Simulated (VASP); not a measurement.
# TiCd (P4/nmm) in VASP: single point with PBE

Aim: the single point of TiCd with PBE.

Everything below comes from runs of VASP 6.6.1. Logs are shortened: lines on timing, memory, paths and dates and some standing lists are left out, and cuts for length are marked.

## (1) Starting point

Symmetry: P4/nmm, No. 129, tetragonal system. The conventional cell has a = 2.907 Å, b = 2.907 Å, c = 9.089 Å, α = 90.00°, β = 90.00°, γ = 90.00°. Around Ti (site symmetry 4mm) lie 8 Ti at 2.84 to 2.91 Å and 4 Cd at 3.11 Å. Cd (site symmetry 4mm) has 8 Cd at 2.91 to 3.21 Å and 4 Ti at 3.11 Å as nearest neighbours.

## (2) Single point, PBE

File INCAR:

```
ALGO     = Fast           # electronic algorithm
EDIFF    = 1E-7           # SCF threshold, eV
ENCUT    = 520            # plane-wave cutoff, eV
GGA      = PE             # functional
ISIF     = 2              # what is computed and relaxed
ISMEAR   = 0              # smearing method
LASPH    = True           # aspherical terms in the spheres
LCHARG   = True           # write CHGCAR
LELF     = True           # ELF
LREAL    = False          # projectors in reciprocal space
LVHAR    = True         
LWAVE    = False          # write WAVECAR
NBANDS   = 32             # bands
NELM     = 100            # most SCF steps
PREC     = Accurate       # precision mode
SIGMA    = 0.1            # smearing width, eV
```

File KPOINTS:

```
k-points
0
Gamma
  14 14 6
```

File POSCAR:

```
TiCd
1.0
    2.9068879476      0.0000000000      0.0000000000
    0.0000000000      2.9068879476      0.0000000000
    0.0000000000      0.0000000000      9.0893787203
Ti Cd
2 2
Direct
    0.0000000000      0.5000000000      0.6076420744
    0.5000000000      0.0000000000      0.3923579256
    0.0000000000      0.5000000000      0.1353734113
    0.5000000000      0.0000000000      0.8646265887
```

Potentials or basis: VASP PAW PBE potentials, release 64 (Ti_sv, Cd).

Command:

```sh
cat potpaw_PBE.64/Ti_sv/POTCAR potpaw_PBE.64/Cd/POTCAR > POTCAR
mpirun -np 1 vasp_std > vasp.out
```

OUTCAR:

```text
EDIFF = 1E-7
   ENCUT = 520
   GGA = PE
   ISIF = 2
   ISMEAR = 0
   LASPH = True
   LREAL = False
   NELM = 100
   PREC = Accurate

 ion  position               nearest neighbor table
   1  0.000  0.500  0.608-   2 2.84   2 2.84   2 2.84   2 2.84   4 3.11   4 3.11   4 3.11   4 3.11

   2  0.500  0.000  0.392-   1 2.84   1 2.84   1 2.84   1 2.84   3 3.11   3 3.11   3 3.11   3 3.11

   3  0.000  0.500  0.135-   2 3.11   2 3.11   2 3.11   2 3.11   4 3.21   4 3.21   4 3.21   4 3.21

   4  0.500  0.000  0.865-   1 3.11   1 3.11   1 3.11   1 3.11   3 3.21   3 3.21   3 3.21   3 3.21

  LATTYP: Found a simple tetragonal cell.
 ALAT       =     2.9068879476
 C/A-ratio  =     3.1268417924

  Lattice vectors:

 A1 = (   2.9068879476,   0.0000000000,   0.0000000000)
 A2 = (   0.0000000000,   2.9068879476,   0.0000000000)
 A3 = (   0.0000000000,   0.0000000000,   9.0893787203)

Analysis of symmetry for initial positions (statically):
=====================================================================
 Subroutine PRICEL returns:
 Original cell was already a primitive cell.

 Routine SETGRP: Setting up the symmetry group for a
 simple tetragonal supercell.

 Subroutine GETGRP returns: Found 16 space group operations
 (whereof  8 operations were pure point group operations)
 out of a pool of 16 trial point group operations.

The static configuration has the point symmetry D_2d.
 The point group associated with its full space group is D_4h.

Analysis of symmetry for dynamics (positions and initial velocities):
=====================================================================
 Subroutine PRICEL returns:
 Original cell was already a primitive cell.

 Routine SETGRP: Setting up the symmetry group for a
 simple tetragonal supercell.

 Subroutine GETGRP returns: Found 16 space group operations
 (whereof  8 operations were pure point group operations)
 out of a pool of 16 trial point group operations.

The dynamic configuration has the point symmetry D_2d.
 The point group associated with its full space group is D_4h.

 Subroutine INISYM returns: Found 16 space group operations
 (whereof  8 operations are pure point group operations),
 and found     1 'primitive' translations

----------------------------------------------------------------------------------------

[... 95 lines left out ...]
   NELM   =    100;   NELMIN=  2; NELMDL= -5     # of ELM steps
   EDIFF  = 0.1E-06   stopping-criterion for ELM
   LREAL  =      F    real-space projection
   EDIFFG = 0.1E-05   stopping-criterion for IOM
   NSW    =      0    number of steps for IOM
   IBRION =     -1    ionic relax: 0-MD 1-quasi-New 2-CG
   NFREE  =      0    steps in history (QN), initial steepest desc. (CG)
   ISIF   =      2    stress and relaxation
   ISYM   =      2    0-nonsym 1-usesym 2-fastsym
   POTIM  = 0.5000    time-step for ionic-motion
   TEBEG  =    0.0;   TEEND  =   0.0 temperature during run
   PSTRESS=    0.0 pullay stress
   NELECT =      48.0000    total number of electrons
   NUPDOWN=      -1.0000    fix difference up-down
   EMIN   =  10.00;   EMAX   =-10.00  energy-range for DOS
   EFERMI =   0.00;   METHOD = LEGACY
   ISMEAR =     0;   SIGMA  =   0.10  broadening in eV -4-tet -1-fermi 0-gaus
   EFERMI_NEDOS =   21; number of points for ismear=-14 and -15
   IALGO  =     68    algorithm
   IMIX   =      4    mixing-type and parameters
     AMIX     =   0.40;   BMIX     =  1.00
     AMIX_MAG =   1.60;   BMIX_MAG =  1.00
  volume/ion in A,a.u.               =      19.20       129.58
  Fermi-wavevector in a.u.,A,eV,Ry     =   1.399668  2.644989 26.654766  1.959070
  Thomas-Fermi vector in A             =   2.522705
   LORBIT       =      0    0 simple, 1 ext, 2 COOP (PROOUT), +10 PAW based schemes
   GGA     = PE    functional components
   LHFCALC =     F    Hartree Fock is set to
   AEXX    =    0.0000 exact exchange contribution
   IVDW    =     0    specifies the selected vdW correction
   LEPSILON=     F    determine dielectric tensor
   LRPA    =     F    only Hartree local field effects (RPA)
 non-spin polarized calculation
 RMM-DIIS sequential band-by-band and
 Gauss-broadening in eV      SIGMA  =   0.10
  energy-cutoff  :      520.00
  volume of cell :       76.81
 maximum number of plane-waves:      2097
 NGX is ok and might be reduce to    24
   NGX = 11   NGY = 11   NGZ = 33

 number of electron      48.0000006 magnetization

 Free energy of the ion-electron system (eV)
  ---------------------------------------------------
  ext. energy  EPLUGINS =         0.00000000
  ---------------------------------------------------
  free energy    TOTEN  =       -17.40647992 eV

  energy without entropy =      -17.39013380  energy(sigma->0) =      -17.39830686

 E-fermi :   5.4349     XC(G=0): -11.3330

 val. band max:        5.4321577169   @ k =   0.0000   0.0000   0.0000
 cond. band min:       5.4355800611   @ k =   0.4286   0.0714   0.5000
 fundamental gap:      0.0034223442
 Fermi energy:         5.4349216828

 k-point     1 :       0.0000    0.0000    0.0000
  band No.  band energies     occupation
      1     -51.5642      2.00000
      2     -51.4605      2.00000
      3     -27.9163      2.00000
      4     -27.6556      2.00000
      5     -27.6556      2.00000
      6     -27.5630      2.00000
[... 829 lines left out ...]
     31       8.1025      0.00000
     32       8.3343      0.00000

 [... further k-points ...]

------------------------ aborting loop because EDIFF is reached ----------------------------------------

  FORCE on cell =-STRESS in cart. coord.  units (eV):
  Direction    XX          YY          ZZ          XY          YZ          ZX
  --------------------------------------------------------------------------------------
  -------------------------------------------------------------------------------------
  Total        0.0939789      0.0939789      0.0925685      0.0000000     -0.0000000      0.0000000
  in kB        1.9604250      1.9604250      1.9310029      0.0000000     -0.0000000      0.0000000
  external PRESSURE =       1.9506176 kB  Pullay stress =       0.0000000 kB

 VOLUME and BASIS-vectors are now :
 -----------------------------------------------------------------------------
  energy-cutoff  :      520.00
  volume of cell :       76.81
      direct lattice vectors                 reciprocal lattice vectors
     2.906887948  0.000000000  0.000000000     0.344010508  0.000000000  0.000000000
     0.000000000  2.906887948  0.000000000     0.000000000  0.344010508  0.000000000
     0.000000000  0.000000000  9.089378720     0.000000000  0.000000000  0.110018521

 POSITION                                       TOTAL-FORCE (eV/Angst)
 -----------------------------------------------------------------------------------
      0.00000      1.45344      5.52309         0.000000     -0.000000     -0.026420
      1.45344      0.00000      3.56629         0.000000      0.000000      0.026420
      0.00000      1.45344      1.23046        -0.000000     -0.000000      0.011107
      1.45344      0.00000      7.85892         0.000000     -0.000000     -0.011107
 -----------------------------------------------------------------------------------
    total drift:                                0.000000      0.000000      0.000000

  FREE ENERGIE OF THE ION-ELECTRON SYSTEM (eV)
  ---------------------------------------------------
  free  energy   TOTEN  =       -17.4064799175 eV

  energy  without entropy=      -17.3901337983  energy(sigma->0) =      -17.39830686
```

OSZICAR:

```text
N       E                     dE             d eps       ncg     rms          rms(c)
DAV:   1     0.559118290503E+03    0.55912E+03   -0.24724E+04  9216   0.174E+03
DAV:   2     0.298245976997E+02   -0.52929E+03   -0.51131E+03  9568   0.516E+02
DAV:   3    -0.172788390792E+02   -0.47103E+02   -0.45866E+02 14888   0.140E+02
[... 46 lines left out ...]
RMM:  50    -0.174064796092E+02   -0.14692E-06   -0.18123E-06  9405   0.633E-03    0.273E-03
RMM:  51    -0.174064796852E+02   -0.76065E-07   -0.15792E-06 10986   0.630E-03    0.206E-03
RMM:  52    -0.174064797953E+02   -0.11010E-06   -0.12757E-06  9685   0.568E-03    0.218E-03
RMM:  53    -0.174064798607E+02   -0.65308E-07   -0.10684E-06  9832   0.541E-03    0.192E-03
RMM:  54    -0.174064799175E+02   -0.56808E-07   -0.91206E-07  9373   0.513E-03
   1 F= -.17406480E+02 E0= -.17398307E+02  d E =-.163461E-01
```

stdout:

```text
[... 41 lines left out ...]
```

Wall time 19 min (1 thread of Intel Xeon Platinum 8488C (Sapphire Rapids), shared host); peak memory 0.42 GiB.

Results:

```yaml
Free_energy: -17.4065 eV
Pressure: 0.2 GPa
Largest_force: 0.026 eV/Å
Band_gap_on_the_k_mesh: none (metal or under the smearing width)
```

Forces on the atoms (eV/Å):
```
Ti   0.000  0.000 -0.026
Ti   0.000  0.000  0.026
Cd   0.000  0.000  0.011
Cd   0.000  0.000 -0.011
```

Levels at points of the mesh, in eV from the Fermi level:
| k point | band 22 | band 23 | band 24 | band 25 | band 26 | band 27 |
| --- | --- | --- | --- | --- | --- | --- |
| (0.00, 0.00, 0.00) | -1.97 | -1.48 | -0.41 | 0.00 | 1.16 | 1.16 |
| (0.50, 0.00, 0.00) | -2.36 | -1.02 | -1.02 | 0.24 | 0.24 | 1.00 |
| (0.50, 0.50, 0.00) | -1.35 | 0.69 | 0.69 | 0.96 | 0.96 | 2.03 |
| (0.00, 0.00, 0.50) | -2.88 | -1.47 | -0.91 | 0.00 | 1.17 | 1.17 |
| (0.50, 0.00, 0.50) | -2.01 | -1.51 | -1.51 | 0.27 | 0.27 | 1.00 |
| (0.50, 0.50, 0.50) | -1.20 | -0.15 | -0.15 | 2.00 | 2.00 | 2.57 |
